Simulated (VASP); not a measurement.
# Cs2NaScCl6 (I4/m) in VASP: single point with PBEsol

Aim: the single point of Cs2NaScCl6 with PBEsol.

Program: VASP 6.6.1. These are calculated values, not measurements. Logs are shortened: lines on timing, memory, paths and dates and some standing lists are left out, and cuts for length are marked.

## 1. The cell of the first run

Symmetry: I4/m, No. 87, tetragonal system. Conventional cell: a = 7.369 Å, b = 7.369 Å, c = 10.421 Å, α = 90.00°, β = 90.00°, γ = 90.00°. Cs (site symmetry -4) has 12 Cl at 3.62 to 3.76 Å and 4 Na at 4.51 Å and 4 Sc at 4.51 Å within 4.8 Å. Within 3.6 Å of Na (site symmetry 4/m) lie 6 Cl at 2.74 Å. Within 3.3 Å of Sc (site symmetry 4/m) lie 6 Cl at 2.47 Å. Cl (site symmetry m) has 1 Sc at 2.47 Å and 1 Na at 2.74 Å within 3.3 Å. Within 3.3 Å of Cl (site symmetry 4) lie 1 Sc at 2.47 Å and 1 Na at 2.74 Å.

## 2. Single point, PBEsol

Contents of INCAR:

```
SYSTEM = Cs2NaScCl6
PREC = Accurate ; ENCUT = 520
EDIFF = 1E-6 ; ISMEAR = 0
SIGMA = 0.05 ; LREAL = .False.
LASPH = .True. ; NELM = 100
ALGO = Normal ; ISIF = 2
LWAVE = .False. ; LCHARG = .False.
GGA = PS ; NBANDS = 50
```

Contents of KPOINTS:

```
regular mesh
0
Gamma
  4 4 4
  0 0 0
```

Contents of POSCAR:

```
Cs2NaScCl6
1.0
    0.0000000000      5.2105219256      5.2105219256
    5.2105219256      0.0000000000      5.2105219256
    5.2105219256      5.2105219256      0.0000000000
Cs Na Sc Cl
2 1 1 6
Direct
    0.7500000000      0.7500000000      0.7500000000
    0.2500000000      0.2500000000      0.2500000000
    0.5000000000      0.5000000000      0.5000000000
    0.0000000000      0.0000000000      0.0000000000
    0.7533042103      0.2275038543      0.2466957897
    0.2275038543      0.2466957897      0.7724961457
    0.2466957897      0.7724961457      0.7533042103
    0.2370998220      0.7629001780      0.2370998220
    0.7629001780      0.2370998220      0.7629001780
    0.7724961457      0.7533042103      0.2275038543
```

Potentials or basis: VASP PAW PBE potentials, release 64 (Cs_sv, Na_pv, Sc_sv, Cl).

Launch:

```bash
$ cat potpaw_PBE.64/Cs_sv/POTCAR potpaw_PBE.64/Na_pv/POTCAR potpaw_PBE.64/Sc_sv/POTCAR potpaw_PBE.64/Cl/POTCAR > POTCAR
$ mpirun -np 1 vasp_std > vasp.out
```

OUTCAR:

```text
SYSTEM = Cs2NaScCl6
   PREC = Accurate
   ENCUT = 520
   EDIFF = 1E-6
   ISMEAR = 0
   LREAL = .False.
   LASPH = .True.
   NELM = 100
   ISIF = 2
   GGA = PS

 ion  position               nearest neighbor table
   1  0.750  0.750  0.750-
   2  0.250  0.250  0.250-
   3  0.500  0.500  0.500-
   4  0.000  0.000  0.000-   8 2.47   9 2.47   7 2.47   5 2.47   6 2.47  10 2.47
   5  0.753  0.228  0.247-   4 2.47
   6  0.228  0.247  0.772-   4 2.47
   7  0.247  0.772  0.753-   4 2.47
   8  0.237  0.763  0.237-   4 2.47
   9  0.763  0.237  0.763-   4 2.47
  10  0.772  0.753  0.228-   4 2.47

  LATTYP: Found a face centered cubic cell.
 ALAT       =    10.4210438512

  Lattice vectors:

 A1 = (   0.0000000000,   5.2105219256,   5.2105219256)
 A2 = (   5.2105219256,   0.0000000000,   5.2105219256)
 A3 = (   5.2105219256,   5.2105219256,   0.0000000000)

Analysis of symmetry for initial positions (statically):
=====================================================================
 Subroutine PRICEL returns:
 Original cell was already a primitive cell.

 Routine SETGRP: Setting up the symmetry group for a
 face centered cubic supercell.

 Subroutine GETGRP returns: Found  8 space group operations
 (whereof  8 operations were pure point group operations)
 out of a pool of 48 trial point group operations.

The static configuration has the point symmetry C_4h.

Analysis of symmetry for dynamics (positions and initial velocities):
=====================================================================
 Subroutine PRICEL returns:
 Original cell was already a primitive cell.

 Routine SETGRP: Setting up the symmetry group for a
 face centered cubic supercell.

 Subroutine GETGRP returns: Found  8 space group operations
 (whereof  8 operations were pure point group operations)
 out of a pool of 48 trial point group operations.

The dynamic configuration has the point symmetry C_4h.

 Subroutine INISYM returns: Found  8 space group operations
 (whereof  8 operations are pure point group operations),
 and found     1 'primitive' translations

----------------------------------------------------------------------------------------

                                     Primitive cell

  volume of cell :     282.9265

  direct lattice vectors                    reciprocal lattice vectors
     0.000000000  5.210521926  5.210521926    -0.095959677  0.095959677  0.095959677
     5.210521926  0.000000000  5.210521926     0.095959677 -0.095959677  0.095959677
     5.210521926  5.210521926  0.000000000     0.095959677  0.095959677 -0.095959677

  length of vectors
     7.368790774  7.368790774  7.368790774     0.166207036  0.166207036  0.166207036

  position of ions in fractional coordinates (direct lattice)
     0.750000000  0.750000000  0.750000000
     0.250000000  0.250000000  0.250000000
     0.500000000  0.500000000  0.500000000
     0.000000000  0.000000000  0.000000000
     0.753304210  0.227503854  0.246695790
     0.227503854  0.246695790  0.772496146
     0.246695790  0.772496146  0.753304210
     0.237099822  0.762900178  0.237099822
     0.762900178  0.237099822  0.762900178
     0.772496146  0.753304210  0.227503854

  ion indices of the primitive-cell ions
   primitive index   ion index
                 1           1
                 2           2
                 3           3
                 4           4
                 5           5
                 6           6
                 7           7
                 8           8
                 9           9
                10          10

----------------------------------------------------------------------------------------

 KPOINTS: regular mesh

Automatic generation of k-mesh.
 Grid dimensions read from file:
 generate k-points for:    4    4    4

 Generating k-lattice:

  Cartesian coordinates                     Fractional coordinates (reciprocal lattice)
    -0.023989919  0.023989919  0.023989919     0.250000000  0.000000000  0.000000000
     0.023989919 -0.023989919  0.023989919     0.000000000  0.250000000  0.000000000
     0.023989919  0.023989919 -0.023989919     0.000000000  0.000000000  0.250000000

  Length of vectors
     0.041551759  0.041551759  0.041551759

  Shift w.r.t. Gamma in fractional coordinates (k-lattice)
     0.000000000  0.000000000  0.000000000

 Subroutine IBZKPT returns following result:
 ===========================================

 Found     14 irreducible k-points:

 Following reciprocal coordinates:
            Coordinates               Weight
  0.000000  0.000000  0.000000      1.000000
  0.250000  0.000000  0.000000      8.000000
  0.500000  0.000000  0.000000      4.000000
  0.250000  0.250000  0.000000      4.000000
  0.250000  0.000000  0.250000      2.000000
  0.500000  0.250000  0.000000      8.000000
  0.250000  0.000000  0.500000      8.000000
  0.250000  0.500000  0.000000      8.000000
 -0.250000  0.250000  0.000000      8.000000
  0.250000  0.000000 -0.250000      4.000000
  0.500000  0.500000  0.000000      2.000000
  0.500000  0.000000  0.500000      1.000000
 -0.250000  0.500000  0.250000      2.000000
  0.250000 -0.250000  0.500000      4.000000
   k-points           NKPTS =     14   k-points in BZ     NKDIM =     14   number of bands    NBANDS=     50
   number of dos      NEDOS =    301   number of ions     NIONS =     10
   total plane-waves  NPLWV = 175616
   dimension x,y,z NGX =    56 NGY =   56 NGZ =   56
   dimension x,y,z NGXF=   112 NGYF=  112 NGZF=  112
   ions per type =               2   1   1   6
   NGX,Y,Z   is equivalent  to a cutoff of  12.63, 12.63, 12.63 a.u.
   NGXF,Y,Z  is equivalent  to a cutoff of  25.27, 25.27, 25.27 a.u.
 SYSTEM =  Cs2NaScCl6
   PREC   = accura    normal or accurate (medium, high low for compatibility)
   ISTART =      0    job   : 0-new  1-cont  2-samecut
   ICHARG =      2    charge: 1-file 2-atom 10-const
   ISPIN  =      1    spin polarized calculation?
   LNONCOLLINEAR =      F non collinear calculations
   LSORBIT =      F    spin-orbit coupling
   LASPH  =      T    aspherical Exc in radial PAW
   ENCUT  =  520.0 eV  38.22 Ry    6.18 a.u.  13.70 13.70 13.70*2*pi/ulx,y,z
   NELM   =    100;   NELMIN=  2; NELMDL= -5     # of ELM steps
   EDIFF  = 0.1E-05   stopping-criterion for ELM
   LREAL  =      F    real-space projection
   EDIFFG = 0.1E-04   stopping-criterion for IOM
   NSW    =      0    number of steps for IOM
   IBRION =     -1    ionic relax: 0-MD 1-quasi-New 2-CG
   NFREE  =      0    steps in history (QN), initial steepest desc. (CG)
   ISIF   =      2    stress and relaxation
   ISYM   =      2    0-nonsym 1-usesym 2-fastsym
   POTIM  = 0.5000    time-step for ionic-motion
   TEBEG  =    0.0;   TEEND  =   0.0 temperature during run
   PSTRESS=    0.0 pullay stress
   NELECT =      78.0000    total number of electrons
   NUPDOWN=      -1.0000    fix difference up-down
   EMIN   =  10.00;   EMAX   =-10.00  energy-range for DOS
   EFERMI =   0.00;   METHOD = LEGACY
   ISMEAR =     0;   SIGMA  =   0.05  broadening in eV -4-tet -1-fermi 0-gaus
   EFERMI_NEDOS =   21; number of points for ismear=-14 and -15
   IALGO  =     38    algorithm
   IMIX   =      4    mixing-type and parameters
     AMIX     =   0.40;   BMIX     =  1.00
     AMIX_MAG =   1.60;   BMIX_MAG =  1.00
  volume/ion in A,a.u.               =      28.29       190.93
  Fermi-wavevector in a.u.,A,eV,Ry     =   1.065488  2.013480 15.446207  1.135264
  Thomas-Fermi vector in A             =   2.201041
   LORBIT       =      0    0 simple, 1 ext, 2 COOP (PROOUT), +10 PAW based schemes
   GGA     = PS    functional components
   LHFCALC =     F    Hartree Fock is set to
   AEXX    =    0.0000 exact exchange contribution
   IVDW    =     0    specifies the selected vdW correction
   LEPSILON=     F    determine dielectric tensor
   LRPA    =     F    only Hartree local field effects (RPA)
 non-spin polarized calculation
 Gauss-broadening in eV      SIGMA  =   0.05
  energy-cutoff  :      520.00
  volume of cell :      282.93
 maximum number of plane-waves:      7648
 NGX is ok and might be reduce to    56
   NGX = 27   NGY = 27   NGZ = 27

 number of electron      78.0000004 magnetization

 Free energy of the ion-electron system (eV)
  ---------------------------------------------------
  ext. energy  EPLUGINS =         0.00000000
  ---------------------------------------------------
  free energy    TOTEN  =       -42.75097118 eV

  energy without entropy =      -42.75097118  energy(sigma->0) =      -42.75097118

 E-fermi :   0.0780     XC(G=0):  -8.5632

 val. band max:       -0.2495458073   @ k =   0.0000   0.0000   0.0000
 cond. band min:       3.7214550554   @ k =   0.5000   0.5000   0.0000
 fundamental gap:      3.9710008627
 Fermi energy:         0.0779981726

 k-point     1 :       0.0000    0.0000    0.0000
  band No.  band energies     occupation
      1     -48.0965      2.00000
      2     -26.8178      2.00000
      3     -26.8172      2.00000
      4     -26.8172      2.00000
      5     -21.3142      2.00000
      6     -21.3139      2.00000
[... 42 lines left out ...]
     49       6.6277      0.00000
     50       6.6277      0.00000

 k-point     2 :       0.2500    0.0000    0.0000
  band No.  band energies     occupation
      1     -48.0965      2.00000
      2     -26.8178      2.00000
      3     -26.8172      2.00000
      4     -26.8172      2.00000
      5     -21.3142      2.00000
      6     -21.3140      2.00000
[... 42 lines left out ...]
     49       7.1319      0.00000
     50       7.1411      0.00000

 k-point     3 :       0.5000    0.0000    0.0000
  band No.  band energies     occupation
      1     -48.0965      2.00000
      2     -26.8178      2.00000
      3     -26.8172      2.00000
      4     -26.8172      2.00000
      5     -21.3142      2.00000
      6     -21.3140      2.00000
[... 572 lines left out ...]
     49       7.8451      0.00000
     50       8.0348      0.00000

 k-point    14 :       0.2500   -0.2500    0.5000
  band No.  band energies     occupation
      1     -48.0965      2.00000
      2     -26.8178      2.00000
      3     -26.8172      2.00000
      4     -26.8172      2.00000
      5     -21.3142      2.00000
      6     -21.3140      2.00000
[... 42 lines left out ...]
     49       7.8557      0.00000
     50       7.8829      0.00000

------------------------ aborting loop because EDIFF is reached ----------------------------------------

  FORCE on cell =-STRESS in cart. coord.  units (eV):
  Direction    XX          YY          ZZ          XY          YZ          ZX
  --------------------------------------------------------------------------------------
  -------------------------------------------------------------------------------------
  Total        0.0132272      0.1270478      0.0132272      0.0000000     -0.0000000      0.0000001
  in kB        0.0749037      0.7194559      0.0749037      0.0000000     -0.0000000      0.0000005
  external PRESSURE =       0.2897544 kB  Pullay stress =       0.0000000 kB

 VOLUME and BASIS-vectors are now :
 -----------------------------------------------------------------------------
  energy-cutoff  :      520.00
  volume of cell :      282.93
      direct lattice vectors                 reciprocal lattice vectors
     0.000000000  5.210521926  5.210521926    -0.095959677  0.095959677  0.095959677
     5.210521926  0.000000000  5.210521926     0.095959677 -0.095959677  0.095959677
     5.210521926  5.210521926  0.000000000     0.095959677  0.095959677 -0.095959677

 POSITION                                       TOTAL-FORCE (eV/Angst)
 -----------------------------------------------------------------------------------
      7.81578      7.81578      7.81578         0.000000      0.000000     -0.000000
      2.60526      2.60526      2.60526         0.000000     -0.000000      0.000000
      5.21052      5.21052      5.21052         0.000000     -0.000000     -0.000000
      0.00000      0.00000      0.00000         0.000000      0.000000     -0.000000
      2.47083      5.21052      5.11052         0.010705      0.000000      0.016419
      5.31052      5.21052      2.47083        -0.016419      0.000000      0.010705
      7.95022      5.21052      5.31052        -0.010705      0.000000     -0.016419
      5.21052      2.47083      5.21052         0.000000      0.018785      0.000000
      5.21052      7.95022      5.21052         0.000000     -0.018785      0.000000
      5.11052      5.21052      7.95022         0.016419      0.000000     -0.010705
 -----------------------------------------------------------------------------------
    total drift:                               -0.000000      0.000000      0.000000

  FREE ENERGIE OF THE ION-ELECTRON SYSTEM (eV)
  ---------------------------------------------------
  free  energy   TOTEN  =       -42.7509711786 eV

  energy  without entropy=      -42.7509711786  energy(sigma->0) =      -42.75097118
```

Run time: 3.2 min. Hardware: 1 thread of Intel Xeon Platinum 8488C (Sapphire Rapids), shared host; peak memory 0.52 GiB.

What came out:

| Quantity | Value |
| --- | --- |
| Free energy | -42.7510 eV |
| Pressure | 0.0 GPa |
| Largest force | 0.020 eV/Å |
| Band gap on the k mesh | 3.97 eV (least direct gap 3.98 eV) |

Forces in eV/Å, atoms in the order of the input:
```
Cs   0.000  0.000  0.000
Cs   0.000  0.000  0.000
Na   0.000  0.000  0.000
Sc   0.000  0.000  0.000
Cl   0.011  0.000  0.016
Cl  -0.016  0.000  0.011
Cl  -0.011  0.000 -0.016
Cl   0.000  0.019  0.000
Cl   0.000 -0.019  0.000
Cl   0.016  0.000 -0.011
```

Caveat: the PAW data sets were made with another functional, which shifts forces and pressure a little; spin-orbit coupling is left out, which moves the levels of the heavy elements.
